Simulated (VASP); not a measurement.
## NiSb (Breithauptite) with r2SCAN + rVV10: from relaxation to properties

What structure does NiSb (Breithauptite) take at this level, and what are its properties? The steps: magnetic order: ferromagnetic, magnetic order: antiferromagnetic within the cell, magnetic order: antiferromagnetic, q = (0, 0, 1/2), magnetic order: antiferromagnetic, q = (1/2, 1/2, 1/2), magnetic order: antiferromagnetic, q = (1/2, 1/2, 0), the orders side by side, relaxing cell and atoms (r2SCAN + rVV10), density, ELF and potential (r2SCAN + rVV10), bands along the symmetry lines (r2SCAN + rVV10), total and projected DOS (r2SCAN + rVV10) and vibrations at Γ (r2SCAN + rVV10). The start is a cell from a database of measured crystal structures.

Calculated with VASP 6.6.1; r2SCAN with rVV10, spin-polarised from a ferromagnetic start; plane waves and PAW (Ni, Sb), in the first sound run; inputs show where later runs differ.

The database entry behind the starting cell differs from later determinations by our own check (c about 0.3 % short), so it need not match the best structure at ambient conditions.

## Step 1: Starting point

The structure is hexagonal, space group P6_3/mmc (No. 194). Conventional cell: a = 3.928 Å, b = 3.928 Å, c = 5.120 Å, α = 90.00°, β = 90.00°, γ = 120.00°. Nearest to Ni lie 2 Ni at 2.56 Å and 6 Sb at 2.60 Å. Sb has 6 Ni at 2.60 Å nearest. Farther neighbours are not listed.

Structure file:

```xyz
4
Lattice="3.9280 0.0000 0.0000 -1.9640 3.4017 0.0000 0.0000 0.0000 5.1200" Properties=species:S:1:pos:R:3 pbc="T T T"
Ni    0.0000    0.0000    0.0000
Ni    0.0000    0.0000    2.5600
Sb    0.0000    2.2678    1.2800
Sb    1.9640    1.1339    3.8400
```

## Step 2: Magnetic order: ferromagnetic

The properties of a magnet depend on its order, so a few collinear patterns are compared first on the cell as listed, beginning with all moments parallel. r2SCAN adds the kinetic-energy density, costs more than a GGA and is run with LASPH. LUSE_VDW switches on a nonlocal correlation term for dispersion.

INCAR reads:

```
SYSTEM = NiSb
PREC = Accurate
ENCUT = 400
EDIFF = 1E-06
NELM = 100
ISMEAR = 0
SIGMA = 0.05
LREAL = .FALSE.
ALGO = Normal
METAGGA = R2SCAN
LUSE_VDW = .TRUE.
IVDW_NL = 2
BPARAM = 11.95
CPARAM = 0.0093
LASPH = .TRUE.
NBANDS = 25
ISPIN = 2
MAGMOM = 1 1 0 0
LMAXMIX = 4
LORBIT = 11
LWAVE = .FALSE.
LCHARG = .FALSE.
KPAR = 8
ISIF = 2
```

POSCAR reads:

```
NiSb
1.0
    3.9280000000      0.0000000000      0.0000000000
   -1.9640000000      3.4017477861      0.0000000000
    0.0000000000      0.0000000000      5.1200000000
Ni Sb
2 2
Direct
    0.0000000000      0.0000000000      0.0000000000
    0.0000000000      0.0000000000      0.5000000000
    0.3333333333      0.6666666667      0.2500000000
    0.6666666667      0.3333333333      0.7500000000
```

KPOINTS reads:

```
Automatic mesh
0
Gamma
7 7 5
0 0 0
```

Potentials, in the order of the species: Ni and Sb (PBE family, release 64).

Launch:

```
$ mpirun -np 8 vasp_std
```

The log of the run:

```text
[banner, memory and clock lines left out]
running    8 mpi-ranks, on    1 nodes
 distrk:  each k-point on    1 cores,    8 groups
 distr:  one band on    1 cores,    1 groups

 POSCAR found type information on POSCAR NiSb
 POSCAR found :  2 types and       4 ions
|                                                                             |
|           W    W    AA    RRRRR   N    N  II  N    N   GGGG   !!!           |
|           W    W   A  A   R    R  NN   N  II  NN   N  G    G  !!!           |
|           W    W  A    A  R    R  N N  N  II  N N  N  G       !!!           |
|           W WW W  AAAAAA  RRRRR   N  N N  II  N  N N  G  GGG   !            |
|           WW  WW  A    A  R   R   N   NN  II  N   NN  G    G                |
|           W    W  A    A  R    R  N    N  II  N    N   GGGG   !!!           |
|                                                                             |
|     For optimal performance we recommend to set                             |
|       NCORE = 2 up to number-of-cores-per-socket                            |
|     NCORE specifies how many cores store one orbital (NPAR=cpu/NCORE).      |
|     This setting can greatly improve the performance of VASP for DFT.       |
|     The default, NCORE=1 might be grossly inefficient on modern             |
|     multi-core architectures or massively parallel machines. Do your        |
|     Unfortunately you need to use the default for GW and RPA                |
|     calculations (for HF NCORE is supported but not extensively tested      |
|     yet).                                                                   |
|                                                                             |

|                                                                             |
|               ----> ADVICE to this user running VASP <----                  |
|                                                                             |
|     You have switched on vdW-DFT.                                           |
|     This routine was written and supplied by Jiri Klimes. We recommend      |
|     that you carefully read and cite the following publications:            |
|       J. Klimes, D.R. Bowler, A. Michelides                                 |
|          J. Phys.: Cond Matt. 22 022201 (2010)                              |
|       J. Klimes, D.R. Bowler, A. Michelides                                 |
|          Phys. Rev. B. 83, 195131 (2011)                                    |
|     and references therein.                                                 |
|                                                                             |

|                                                                             |
|               ----> ADVICE to this user running VASP <----                  |
|                                                                             |
|     You enforced a specific xc type in the INCAR file but a different       |
|     [... a line on the potential file left out ...]
|     I HOPE YOU KNOW WHAT YOU ARE DOING!                                     |
|                                                                             |

 LDA part: xc-table for (None), standard interpolation
 POSCAR, INCAR and KPOINTS ok, starting setup
 FFT: planning ... GRIDC
 FFT: planning ... GRID_SOFT
 FFT: planning ... GRID
 WAVECAR not read
 entering main loop
       N       E                     dE             d eps       ncg     rms          rms(c)
Total rVV10 correction in eV:      0.7741347    41.0182314
Total rVV10 correction in eV:      0.7741347    41.0182314
Total rVV10 correction in eV:      0.7741347    41.0182314
Total rVV10 correction in eV:      0.7741347    41.0182314
Total rVV10 correction in eV:      0.7741347    41.0182314
Total rVV10 correction in eV:      0.7741347    41.0182314
Total rVV10 correction in eV:      0.7741347    41.0182314
Total rVV10 correction in eV:      0.7741347    41.0182314
DAV:   1     0.100713141432E+03    0.10071E+03   -0.10500E+04  2400   0.104E+03
DAV:   2    -0.714625446123E+02   -0.17218E+03   -0.16202E+03  2522   0.247E+02
DAV:   3    -0.800692774753E+02   -0.86067E+01   -0.84240E+01  2961   0.692E+01
DAV:   4    -0.802399615276E+02   -0.17068E+00   -0.17049E+00  2743   0.940E+00
DAV:   5    -0.802461998266E+02   -0.62383E-02   -0.62379E-02  3169   0.180E+00    0.138E+01
Total rVV10 correction in eV:      0.7373219    41.0182327
Total rVV10 correction in eV:      0.7373219    41.0182327
Total rVV10 correction in eV:      0.7373219    41.0182327
Total rVV10 correction in eV:      0.7373219    41.0182327
Total rVV10 correction in eV:      0.7373219    41.0182327
Total rVV10 correction in eV:      0.7373219    41.0182327
Total rVV10 correction in eV:      0.7373219    41.0182327
Total rVV10 correction in eV:      0.7373219    41.0182327
DAV:   6    -0.796591918823E+02    0.58701E+00   -0.25399E+01  2665   0.899E+01    0.185E+01
Total rVV10 correction in eV:      0.7526528    41.0182329
Total rVV10 correction in eV:      0.7526528    41.0182329
Total rVV10 correction in eV:      0.7526528    41.0182329
Total rVV10 correction in eV:      0.7526528    41.0182329
Total rVV10 correction in eV:      0.7526528    41.0182329
Total rVV10 correction in eV:      0.7526528    41.0182329
Total rVV10 correction in eV:      0.7526528    41.0182329
Total rVV10 correction in eV:      0.7526528    41.0182329
DAV:   7    -0.755154546887E+02    0.41437E+01   -0.82188E+00  2857   0.571E+01    0.414E+00
Total rVV10 correction in eV:      0.7510550    41.0182327
Total rVV10 correction in eV:      0.7510550    41.0182327
Total rVV10 correction in eV:      0.7510550    41.0182327
Total rVV10 correction in eV:      0.7510550    41.0182327
Total rVV10 correction in eV:      0.7510550    41.0182327
Total rVV10 correction in eV:      0.7510550    41.0182327
Total rVV10 correction in eV:      0.7510550    41.0182327
Total rVV10 correction in eV:      0.7510550    41.0182327
DAV:   8    -0.756582926787E+02   -0.14284E+00   -0.10672E+00  3221   0.124E+01    0.301E+00
Total rVV10 correction in eV:      0.7478823    41.0182327
Total rVV10 correction in eV:      0.7478823    41.0182327
Total rVV10 correction in eV:      0.7478823    41.0182327
Total rVV10 correction in eV:      0.7478823    41.0182327
Total rVV10 correction in eV:      0.7478823    41.0182327
Total rVV10 correction in eV:      0.7478823    41.0182327
Total rVV10 correction in eV:      0.7478823    41.0182327
Total rVV10 correction in eV:      0.7478823    41.0182327
DAV:   9    -0.756123068648E+02    0.45986E-01   -0.14464E-01  2927   0.540E+00    0.114E+00
Total rVV10 correction in eV:      0.7478464    41.0182327
Total rVV10 correction in eV:      0.7478464    41.0182327
Total rVV10 correction in eV:      0.7478464    41.0182327
Total rVV10 correction in eV:      0.7478464    41.0182327
Total rVV10 correction in eV:      0.7478464    41.0182327
Total rVV10 correction in eV:      0.7478464    41.0182327
Total rVV10 correction in eV:      0.7478464    41.0182327
Total rVV10 correction in eV:      0.7478464    41.0182327
DAV:  10    -0.756128478013E+02   -0.54094E-03   -0.14035E-02  3238   0.167E+00    0.502E-01
Total rVV10 correction in eV:      0.7483330    41.0182327
Total rVV10 correction in eV:      0.7483330    41.0182327
Total rVV10 correction in eV:      0.7483330    41.0182327
Total rVV10 correction in eV:      0.7483330    41.0182327
Total rVV10 correction in eV:      0.7483330    41.0182327
Total rVV10 correction in eV:      0.7483330    41.0182327
Total rVV10 correction in eV:      0.7483330    41.0182327
Total rVV10 correction in eV:      0.7483330    41.0182327
DAV:  11    -0.756148777903E+02   -0.20300E-02   -0.36163E-03  3484   0.813E-01    0.205E-01
Total rVV10 correction in eV:      0.7484379    41.0182327
Total rVV10 correction in eV:      0.7484379    41.0182327
Total rVV10 correction in eV:      0.7484379    41.0182327
Total rVV10 correction in eV:      0.7484379    41.0182327
Total rVV10 correction in eV:      0.7484379    41.0182327
Total rVV10 correction in eV:      0.7484379    41.0182327
Total rVV10 correction in eV:      0.7484379    41.0182327
Total rVV10 correction in eV:      0.7484379    41.0182327
DAV:  12    -0.756149888600E+02   -0.11107E-03   -0.96559E-04  2864   0.440E-01    0.473E-02
Total rVV10 correction in eV:      0.7485836    41.0182327
Total rVV10 correction in eV:      0.7485836    41.0182327
Total rVV10 correction in eV:      0.7485836    41.0182327
Total rVV10 correction in eV:      0.7485836    41.0182327
Total rVV10 correction in eV:      0.7485836    41.0182327
Total rVV10 correction in eV:      0.7485836    41.0182327
Total rVV10 correction in eV:      0.7485836    41.0182327
Total rVV10 correction in eV:      0.7485836    41.0182327
DAV:  13    -0.756150305377E+02   -0.41678E-04   -0.15590E-04  3431   0.158E-01    0.396E-02
Total rVV10 correction in eV:      0.7486334    41.0182327
Total rVV10 correction in eV:      0.7486334    41.0182327
Total rVV10 correction in eV:      0.7486334    41.0182327
Total rVV10 correction in eV:      0.7486334    41.0182327
Total rVV10 correction in eV:      0.7486334    41.0182327
Total rVV10 correction in eV:      0.7486334    41.0182327
Total rVV10 correction in eV:      0.7486334    41.0182327
Total rVV10 correction in eV:      0.7486334    41.0182327
DAV:  14    -0.756150300642E+02    0.47349E-06   -0.16277E-05  2995   0.597E-02    0.252E-02
Total rVV10 correction in eV:      0.7486634    41.0182327
Total rVV10 correction in eV:      0.7486634    41.0182327
Total rVV10 correction in eV:      0.7486634    41.0182327
Total rVV10 correction in eV:      0.7486634    41.0182327
Total rVV10 correction in eV:      0.7486634    41.0182327
Total rVV10 correction in eV:      0.7486634    41.0182327
Total rVV10 correction in eV:      0.7486634    41.0182327
Total rVV10 correction in eV:      0.7486634    41.0182327
DAV:  15    -0.756150253386E+02    0.47256E-05   -0.48958E-06  2566   0.342E-02    0.128E-02
Total rVV10 correction in eV:      0.7486704    41.0182327
Total rVV10 correction in eV:      0.7486704    41.0182327
Total rVV10 correction in eV:      0.7486704    41.0182327
Total rVV10 correction in eV:      0.7486704    41.0182327
Total rVV10 correction in eV:      0.7486704    41.0182327
Total rVV10 correction in eV:      0.7486704    41.0182327
Total rVV10 correction in eV:      0.7486704    41.0182327
Total rVV10 correction in eV:      0.7486704    41.0182327
DAV:  16    -0.756150240819E+02    0.12567E-05   -0.14183E-06  1447   0.152E-02    0.357E-03
Total rVV10 correction in eV:      0.7486734    41.0182327
Total rVV10 correction in eV:      0.7486734    41.0182327
Total rVV10 correction in eV:      0.7486734    41.0182327
Total rVV10 correction in eV:      0.7486734    41.0182327
Total rVV10 correction in eV:      0.7486734    41.0182327
Total rVV10 correction in eV:      0.7486734    41.0182327
Total rVV10 correction in eV:      0.7486734    41.0182327
Total rVV10 correction in eV:      0.7486734    41.0182327
DAV:  17    -0.756150231809E+02    0.90091E-06   -0.61843E-07  1253   0.685E-03
Total rVV10 correction in eV:      0.7486742    41.0182327
Total rVV10 correction in eV:      0.7486742    41.0182327
Total rVV10 correction in eV:      0.7486742    41.0182327
Total rVV10 correction in eV:      0.7486742    41.0182327
Total rVV10 correction in eV:      0.7486742    41.0182327
Total rVV10 correction in eV:      0.7486742    41.0182327
Total rVV10 correction in eV:      0.7486742    41.0182327
Total rVV10 correction in eV:      0.7486742    41.0182327
Total rVV10 correction in eV:      0.7486745    41.0182327
Total rVV10 correction in eV:      0.7486745    41.0182327
Total rVV10 correction in eV:      0.7486745    41.0182327
Total rVV10 correction in eV:      0.7486745    41.0182327
Total rVV10 correction in eV:      0.7486745    41.0182327
Total rVV10 correction in eV:      0.7486745    41.0182327
Total rVV10 correction in eV:      0.7486745    41.0182327
Total rVV10 correction in eV:      0.7486745    41.0182327
   1 F= -.75615023E+02 E0= -.75614346E+02  d E =-.135441E-02  mag=    -0.0000
```

Elapsed: 71 s, on 8 MPI ranks of Intel Xeon Platinum 8488C (Sapphire Rapids), shared host; peak memory 2.8 GiB.

Lines that name or quote the potential files are left out of all logs, and their timing lines are given in words.

Parts of OUTCAR (step 2):

```text
ion  position               nearest neighbor table
   1  0.000  0.000  0.000-   2 2.56   2 2.56   4 2.60   3 2.60   4 2.60   3 2.60   4 2.60   3 2.60

  LATTYP: Found a hexagonal cell.
 ALAT       =     3.9280000000
 C/A-ratio  =     1.3034623218

 Subroutine GETGRP returns: Found 24 space group operations
 (whereof 12 operations were pure point group operations)

The static configuration has the point symmetry D_3d.
 The point group associated with its full space group is D_6h.

 Found     24 irreducible k-points:

   k-points           NKPTS =     24   k-points in BZ     NKDIM =     24   number of bands    NBANDS=     25

   dimension x,y,z NGX =    28 NGY =   28 NGZ =   36
   dimension x,y,z NGXF=    56 NGYF=   56 NGZF=   72

   ENCUT  =  400.0 eV  29.40 Ry    5.42 a.u.   6.41  6.41  8.35*2*pi/ulx,y,z

   NELECT =      30.0000    total number of electrons

 k-points in reciprocal lattice and weights: Automatic mesh
   0.00000000  0.00000000  0.00000000       0.004
   0.14285714 -0.00000000  0.00000000       0.024
   0.28571429 -0.00000000  0.00000000       0.024
   0.42857143  0.00000000  0.00000000       0.024
   0.14285714  0.14285714  0.00000000       0.024
   0.28571429  0.14285714  0.00000000       0.049
   0.42857143  0.14285714  0.00000000       0.024
   0.28571429  0.28571429  0.00000000       0.024
   0.00000000  0.00000000  0.20000000       0.008
[...]
0.42857143  0.14285714  0.40000000       0.049
   0.28571429  0.28571429  0.40000000       0.049

 average (electrostatic) potential at core
       1 -86.7314       2 -86.7314       3 -88.0997       4 -88.0997

 E-fermi :   9.9482

 spin component 1
 k-point     1 :       0.0000    0.0000    0.0000
  band No.  band energies     occupation
    ...
      9       7.7302      1.00000
     10       7.7304      1.00000
     11       8.5526      1.00000
     12       8.5526      1.00000
     13       9.8834      0.96642
     14      10.5237      0.00000
     15      10.5237      0.00000
     16      12.5217      0.00000
     17      12.5218      0.00000
     18      13.4912      0.00000
    ...

 k-point     2 :       0.1429   -0.0000    0.0000
  band No.  band energies     occupation
    ...
     11       8.5329      1.00000
     12       8.5529      1.00000
     13       9.0439      1.00000
     14       9.7261      1.00000
     15       9.7961      0.99999
     16      11.7104      0.00000
     17      13.2307      0.00000
     18      13.7454      0.00000
     19      15.0026      0.00000
     20      15.9261      0.00000
    ...

 k-point     3 :       0.2857   -0.0000    0.0000
  band No.  band energies     occupation
    ...
     11       7.9860      1.00000
     12       8.4979      1.00000
     13       8.5537      1.00000
     14       8.6155      1.00000
     15       9.4204      1.00000
     16      10.6672      0.00000
     17      12.2233      0.00000
     18      13.8969      0.00000
     19      14.2093      0.00000
     20      16.2032      0.00000
    ...

 k-point     4 :       0.4286    0.0000    0.0000
  band No.  band energies     occupation
    ...
     12       7.9971      1.00000
     13       8.4718      1.00000
     14       8.5254      1.00000
     15       8.5550      1.00000
     16       9.8297      0.99960
     17      11.2332      0.00000
     18      13.6802      0.00000
     19      14.1091      0.00000
     20      15.5882      0.00000
     21      15.8927      0.00000
    ...

 k-point     5 :       0.1429    0.1429    0.0000
  band No.  band energies     occupation
    ...
     11       8.0746      1.00000
     12       8.5093      1.00000
     13       8.5505      1.00000
     14       8.8218      1.00000
     15       9.6040      1.00000
     16      12.0136      0.00000
     17      12.4099      0.00000
     18      12.7425      0.00000
     19      15.1022      0.00000
     20      15.5027      0.00000
    ...

 k-point     6 :       0.2857    0.1429    0.0000
  band No.  band energies     occupation
    ...
     11       8.0213      1.00000
     12       8.2069      1.00000
     13       8.4877      1.00000
     14       8.5448      1.00000
     15       9.0791      1.00000
     16      10.7597      0.00000
     17      11.3216      0.00000
     18      12.4912      0.00000
     19      14.0680      0.00000
     20      14.7938      0.00000
    ...

  Total       -0.5155066     -0.5155066     -0.3892309      0.0000000      0.0000000      0.0000000
  in kB      -12.0726125    -12.0726125     -9.1153710      0.0000000      0.0000000      0.0000000
  external PRESSURE =     -11.0868653 kB  Pullay stress =       0.0000000 kB

  energy-cutoff  :      400.00
  volume of cell :       68.41
      direct lattice vectors                 reciprocal lattice vectors
     3.928000000  0.000000000  0.000000000     0.254582485  0.146983266  0.000000000
    -1.964000000  3.401747786  0.000000000     0.000000000  0.293966532  0.000000000
     0.000000000  0.000000000  5.120000000     0.000000000  0.000000000  0.195312500

 POSITION                                       TOTAL-FORCE (eV/Angst)
 -----------------------------------------------------------------------------------
      0.00000      0.00000      0.00000         0.000000     -0.000000      0.000000
      0.00000      0.00000      2.56000         0.000000     -0.000000      0.000000
     -0.00000      2.26783      1.28000        -0.000000      0.000000     -0.000000
      1.96400      1.13392      3.84000         0.000000     -0.000000     -0.000000
 -----------------------------------------------------------------------------------
    total drift:                               -0.000000      0.000000      0.000000

  FREE ENERGIE OF THE ION-ELECTRON SYSTEM (eV)
  ---------------------------------------------------
  free  energy   TOTEN  =       -75.6150231809 eV

  energy  without entropy=      -75.6136687756  energy(sigma->0) =      -75.61434598

 total charge
# of ion       s       p       d       tot
------------------------------------------
    1        0.460   0.509   8.471   9.440
    2        0.460   0.509   8.471   9.440
    3        1.107   1.236   0.078   2.421
    4        1.107   1.236   0.078   2.421
--------------------------------------------------
tot          3.134   3.491  17.099  23.723

 magnetization (x)
# of ion       s       p       d       tot
------------------------------------------
    1       -0.000  -0.000  -0.000  -0.000
    2       -0.000  -0.000  -0.000  -0.000
    3       -0.000  -0.000   0.000  -0.000
    4       -0.000  -0.000   0.000  -0.000
--------------------------------------------------
tot         -0.000  -0.000  -0.000  -0.000

[... 6 further parts left out ...]
```

The k-mesh is coarse for a metal. The PAW data sets were made with PBE, which is usual practice but a small mismatch for other functionals.

This step gave:

| Quantity | Value |
| --- | --- |
| SCF cycles | 17 |
| electrons | 30 |
| bands | 25 |
| irreducible k-points | 24 |
| symmetry operations | 24 |
| free energy (TOTEN) | -75.6150 eV |
| energy at zero smearing | -75.6143 eV |
| Fermi energy | 9.948 eV |
| pressure | -1.109 GPa |
| metallic | yes |

(Part 1 of 11 ends here.)

[Lines on the potential files, build, host, timing and source positions are cut from VASP's logs without a mark.]

[Logs are printed without paths, hosts, clocks, repeated set-up lines and the standing remarks that a program may print on its own settings, such as how far it seeks lower states.]

[Hosts, paths, dates, database ids (printed as entryN), source tags and the programs' standing remarks are cut or masked in the printed files.]

[A measured line is paired with the nearest computed mode of its activity, which favours agreement.]

[In band tables of VASP the shares of atoms and orbitals are scaled to a sum of 1 inside the atoms' spheres.]
